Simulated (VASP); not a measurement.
# MgTeH12O9 (R3) in VASP: notebook, part 2 of 2

VASP 6.6.1.

**3. Electric field gradients, r2SCAN**

Contents of POSCAR:

```
MgTeH12O9
1.0
    4.5237448273      2.6117852938      3.0114706177
   -4.5237448273      2.6117852938      3.0114706177
    0.0000000000     -5.2235705876      3.0114706177
Mg Te H O
1 1 12 9
Direct
    0.9934670000      0.9934670000      0.9934670000
    0.4617340000      0.4617340000      0.4617340000
    0.1856480000      0.6153860000      0.8263590000
    0.6153860000      0.8263590000      0.1856480000
    0.8263590000      0.1856480000      0.6153860000
    0.9271260000      0.5789120000      0.7200330000
    0.5789120000      0.7200330000      0.9271260000
    0.7200330000      0.9271260000      0.5789120000
    0.8725980000      0.3620320000      0.2628010000
    0.3620320000      0.2628010000      0.8725980000
    0.2628010000      0.8725980000      0.3620320000
    0.9624560000      0.4520240000      0.0427970000
    0.4520240000      0.0427970000      0.9624560000
    0.0427970000      0.9624560000      0.4520240000
    0.0348570000      0.6569650000      0.8588310000
    0.6569650000      0.8588310000      0.0348570000
    0.8588310000      0.0348570000      0.6569650000
    0.9371210000      0.3174200000      0.1204810000
    0.3174200000      0.1204810000      0.9371210000
    0.1204810000      0.9371210000      0.3174200000
    0.7695000000      0.4175550000      0.5057980000
    0.4175550000      0.5057980000      0.7695000000
    0.5057980000      0.7695000000      0.4175550000
```

Contents of INCAR.step1:

```
SYSTEM = MgTeH12O9
  PREC = Accurate
  ENCUT = 520
  ISMEAR = -1
  SIGMA = 0.02
  LREAL = Auto
  LASPH = .TRUE.
  NELM = 100
  NBANDS = 54
  GGA = PE
  ALGO = Normal
  EDIFF = 1E-4
  LWAVE = .TRUE.
  LCHARG = .FALSE.
```

Contents of INCAR.step2:

```
SYSTEM = MgTeH12O9
  PREC = Accurate
  ENCUT = 520
  EDIFF = 1E-8
  ISMEAR = -1
  SIGMA = 0.02
  LREAL = Auto
  LASPH = .TRUE.
  NELM = 100
  ALGO = Normal
  ISIF = 2
  LWAVE = .FALSE.
  LCHARG = .FALSE.
  METAGGA = R2SCAN
  LMIXTAU = .TRUE.
  LEFG = .TRUE.
  NBANDS = 54
  ISTART = 1
```

Contents of KPOINTS:

```
Automatic mesh
0
G
  4 4 4
  0 0 0
```

Potentials or basis: VASP PAW PBE potentials, release 64 (Mg, Te, H, O).

Run with:

```
$ cat potpaw_PBE.64/Mg/POTCAR potpaw_PBE.64/Te/POTCAR potpaw_PBE.64/H/POTCAR potpaw_PBE.64/O/POTCAR > POTCAR
$ cp INCAR.step1 INCAR
$ mpirun -np 1 vasp_std > vasp.out
$ cp INCAR.step2 INCAR
$ mpirun -np 1 vasp_std > vasp.out
```

OUTCAR:

```text
SYSTEM = MgTeH12O9
   PREC = Accurate
   ENCUT = 520
   EDIFF = 1E-8
   ISMEAR = -1
   LREAL = Auto
   LASPH = .TRUE.
   NELM = 100
   ISIF = 2
   METAGGA = R2SCAN
   ISTART = 1

 ion  position               nearest neighbor table
   1  0.993  0.993  0.993-  18 2.09  19 2.09  20 2.09  15 2.15  16 2.15  17 2.15
   2  0.462  0.462  0.462-  21 1.90  23 1.90  22 1.90
   3  0.186  0.615  0.826-  15 1.01
   4  0.615  0.826  0.186-  16 1.01
   5  0.826  0.186  0.615-  17 1.01
   6  0.927  0.579  0.720-  15 1.02
   7  0.579  0.720  0.927-  16 1.02
   8  0.720  0.927  0.579-  17 1.02
   9  0.873  0.362  0.263-  18 1.01
  10  0.362  0.263  0.873-  19 1.01
  11  0.263  0.873  0.362-  20 1.01
  12  0.962  0.452  0.043-  18 0.99
  13  0.452  0.043  0.962-  19 0.99
  14  0.043  0.962  0.452-  20 0.99
  15  0.035  0.657  0.859-   3 1.01   6 1.02   1 2.15
  16  0.657  0.859  0.035-   4 1.01   7 1.02   1 2.15
  17  0.859  0.035  0.657-   5 1.01   8 1.02   1 2.15
  18  0.937  0.317  0.120-  12 0.99   9 1.01   1 2.09
  19  0.317  0.120  0.937-  13 0.99  10 1.01   1 2.09
  20  0.120  0.937  0.317-  14 0.99  11 1.01   1 2.09
[... 1004 lines left out ...]
  ---------------------------------------------------
  free  energy   TOTEN  =      -153.4015233764 eV

  energy  without entropy=     -153.4015233764  energy(sigma->0) =     -153.40152338

 Electric field gradients (V/A^2)
---------------------------------------------------------------------
 ion       V_xx      V_yy      V_zz      V_xy      V_xz      V_yz
---------------------------------------------------------------------
   1       0.463     0.463    -0.925    -0.000    -0.000     0.000
   2     212.585   212.585  -425.170    -0.000     0.000     0.000
   3      14.731    -6.142    -8.590    15.512     9.182     3.801
   4     -14.357    22.947    -8.590     1.282    -1.299    -9.852
   5      12.511    -3.921    -8.590   -16.794    -7.882     6.051
   6      -9.618   -11.102    20.720     0.027     6.011    -8.219
[... 15 lines left out ...]
  22     -44.604    56.481   -11.877    26.744   -22.213   -69.290
  23       8.048     3.829   -11.877   -57.143   -48.900    53.882
---------------------------------------------------------------------

 Electric field gradients after diagonalization (V/A^2)
 (convention: |V_zz| > |V_xx| > |V_yy|)
----------------------------------------------------------------------
 ion       V_xx      V_yy      V_zz     asymmetry (V_yy - V_xx)/ V_zz
----------------------------------------------------------------------
   1       0.463     0.463    -0.925       0.000
   2     212.585   212.585  -425.170       0.000
   3     -14.667   -11.168    25.835       0.135
   4     -14.667   -11.168    25.835       0.135
   5     -14.667   -11.168    25.835       0.135
   6     -13.753    -9.987    23.740       0.159
[... 15 lines left out ...]
  22     -58.486   -48.889   107.375       0.089
  23     -58.486   -48.889   107.375       0.089
----------------------------------------------------------------------

           NMR quadrupolar parameters

 Cq : quadrupolar parameter    Cq=e*Q*V_zz/h
 eta: asymmetry parameters     (V_yy - V_xx)/ V_zz
 Q  : nuclear electric quadrupole moment in mb (millibarn)
----------------------------------------------------------------------
 ion       Cq(MHz)       eta       Q (mb)
----------------------------------------------------------------------
   1      -0.002       0.000       1.000
   2      -1.028       0.000       1.000
   3       0.062       0.135       1.000
   4       0.062       0.135       1.000
   5       0.062       0.135       1.000
   6       0.057       0.159       1.000
[... 15 lines left out ...]
  22       0.260       0.089       1.000
  23       0.260       0.089       1.000
----------------------------------------------------------------------
```

OUTCAR.step1:

```text
SYSTEM = MgTeH12O9
   PREC = Accurate
   ENCUT = 520
   ISMEAR = -1
   LREAL = Auto
   LASPH = .TRUE.
   NELM = 100
[... 1006 lines left out ...]
      1.57523      0.17230      6.70375        -0.007702     -0.018724     -0.000014
[... 15 lines left out ...]
     -0.39919     -1.60794      5.09798        -0.010937      0.006838     -0.007611
     -1.19292      1.14968      5.09798         0.011390      0.006053     -0.007611
 -----------------------------------------------------------------------------------
    total drift:                                0.000000      0.000000     -0.012455

  FREE ENERGIE OF THE ION-ELECTRON SYSTEM (eV)
  ---------------------------------------------------
  free  energy   TOTEN  =      -117.5884213722 eV

  energy  without entropy=     -117.5884213722  energy(sigma->0) =     -117.58842137
```

OSZICAR.step1:

```text
N       E                     dE             d eps       ncg     rms          rms(c)
DAV:   1     0.423212085570E+03    0.42321E+03   -0.36988E+04  1544   0.123E+03
DAV:   2    -0.929765366691E+02   -0.51619E+03   -0.50138E+03  1820   0.284E+02
DAV:   3    -0.130810036752E+03   -0.37834E+02   -0.37596E+02  1850   0.813E+01
DAV:   4    -0.131279315711E+03   -0.46928E+00   -0.46853E+00  1952   0.983E+00
DAV:   5    -0.131285297866E+03   -0.59822E-02   -0.59797E-02  1858   0.108E+00    0.303E+01
DAV:   6    -0.117718138250E+03    0.13567E+02   -0.47804E+01  1792   0.300E+01    0.137E+01
DAV:   7    -0.117664957496E+03    0.53181E-01   -0.31676E+00  1808   0.745E+00    0.782E+00
DAV:   8    -0.117592384209E+03    0.72573E-01   -0.24702E-01  1872   0.241E+00    0.364E+00
DAV:   9    -0.117585947724E+03    0.64365E-02   -0.74866E-02  1880   0.138E+00    0.411E-01
DAV:  10    -0.117586013990E+03   -0.66266E-04   -0.63323E-03  1824   0.419E-01    0.577E-01
DAV:  11    -0.117587270274E+03   -0.12563E-02   -0.18051E-03  1752   0.206E-01    0.264E-01
DAV:  12    -0.117588258657E+03   -0.98838E-03   -0.96952E-04  1688   0.135E-01    0.540E-02
DAV:  13    -0.117588409462E+03   -0.15081E-03   -0.16012E-04  1472   0.620E-02    0.580E-02
DAV:  14    -0.117588421372E+03   -0.11910E-04   -0.17853E-05  1224   0.291E-02
   1 F= -.11758842E+03 E0= -.11758842E+03  d E =-.701120E-11
```

Run time: 12 min. Hardware: 1 thread of AMD EPYC 9R45 (Zen 5), shared host; peak memory 0.38 GiB.

What came out:

```
Free energy            : -153.4015 eV
Pressure               : -4.0 GPa
Largest force          : 0.784 eV/Å
Band gap on the k mesh : 4.74 eV, indirect (least direct gap 4.83 eV)
```

Forces on the atoms (eV/Å):
```
Mg   0.000  0.000 -0.009
Te   0.000  0.000  0.784
H   -0.319 -0.173 -0.076
H    0.010  0.363 -0.076
H    0.309 -0.190 -0.076
H    0.034 -0.109  0.337
H   -0.111  0.025  0.337
H    0.077  0.084  0.337
H    0.220  0.345 -0.151
H    0.189 -0.363 -0.151
H   -0.409  0.018 -0.151
H    0.212 -0.332 -0.102
H   -0.393 -0.018 -0.102
H    0.181  0.350 -0.102
O    0.158  0.262 -0.179
O    0.148 -0.268 -0.179
O   -0.306  0.006 -0.179
O   -0.306  0.012  0.158
O    0.163  0.259  0.158
O    0.143 -0.271  0.158
O   -0.509 -0.159 -0.245
O    0.117  0.520 -0.245
O    0.392 -0.361 -0.245
```

Stress tensor (GPa, compression positive):
```
-4.16  0.00  0.00
 0.00 -4.16  0.00
 0.00  0.00 -3.55
```

Electric field gradients, principal values (V/Å²):
| atom | Vxx | Vyy | Vzz |
| --- | --- | --- | --- |
| 1 Mg | 0.463 | 0.463 | -0.925 |
| 2 Te | 212.585 | 212.585 | -425.170 |
| 3 H | -11.168 | -14.667 | 25.835 |
| 4 H | -11.168 | -14.667 | 25.835 |
| 5 H | -11.168 | -14.667 | 25.835 |
| 6 H | -9.987 | -13.753 | 23.740 |
| 7 H | -9.987 | -13.753 | 23.740 |
| 8 H | -9.987 | -13.753 | 23.740 |
| 9 H | -11.132 | -15.008 | 26.140 |
| 10 H | -11.132 | -15.008 | 26.140 |
| 11 H | -11.132 | -15.008 | 26.140 |
| 12 H | -13.492 | -17.799 | 31.291 |
| 13 H | -13.492 | -17.799 | 31.291 |
| 14 H | -13.492 | -17.799 | 31.291 |
| 15 O | 12.100 | 99.023 | -111.123 |
| 16 O | 12.100 | 99.023 | -111.123 |
| 17 O | 12.100 | 99.023 | -111.123 |
| 18 O | 17.749 | 116.012 | -133.761 |
| 19 O | 17.749 | 116.012 | -133.761 |
| 20 O | 17.749 | 116.012 | -133.761 |
| 21 O | -48.889 | -58.486 | 107.375 |
| 22 O | -48.889 | -58.486 | 107.375 |
| 23 O | -48.889 | -58.486 | 107.375 |

Caveat: the PAW data sets were made with another functional, which shifts forces and pressure a little; spin-orbit coupling is left out, which moves the levels of the heavy elements. r2SCAN opens gaps a little over a GGA but as a rule still falls short of measured ones.
